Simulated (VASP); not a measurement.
YTe, 2 atoms in the cell. The structure is cubic, space group Fm-3m (No. 225). Conventional cell: a = 6.080 Å, b = 6.080 Å, c = 6.080 Å, α = 90.00°, β = 90.00°, γ = 90.00°. Around Y (site symmetry m-3m) lie 6 Te at 3.04 Å. Te (site symmetry m-3m) has 6 Y at 3.04 Å as nearest neighbours. 

| Property | Result |
| --- | --- |
| Program | VASP 6.6.1 |
| Task | single point |
| Functional | PBE |
| Potentials or basis | VASP PAW PBE potentials, release 64 (Y_sv, Te) |
| Cutoff | 520 eV |
| k mesh | 8 × 8 × 8 |
| Occupations | methfessel-paxton, width 0.05 eV |
| Spin | no spin polarisation |
| Dipole correction | no |
| Further INCAR settings | ALGO = Normal; EDIFF = 1e-06; NBANDS = 16 |

Potentials or basis: VASP PAW PBE potentials, release 64 (Y_sv, Te).

The run is started by

```console
$ cat potpaw_PBE.64/Y_sv/POTCAR potpaw_PBE.64/Te/POTCAR > POTCAR
$ mpirun -np 1 vasp_std > vasp.out
```

Hardware: 1 thread of AMD EPYC 9R45 96-Core Processor (Zen 5), with other jobs on the host.

Q: Estimate the wall time of this run.

A: It took 17 s on 1 thread of AMD EPYC 9R45 96-Core Processor (Zen 5), with other jobs on the host, peak memory 0.17 GiB. Counts: scf iterations 16, k points 29.
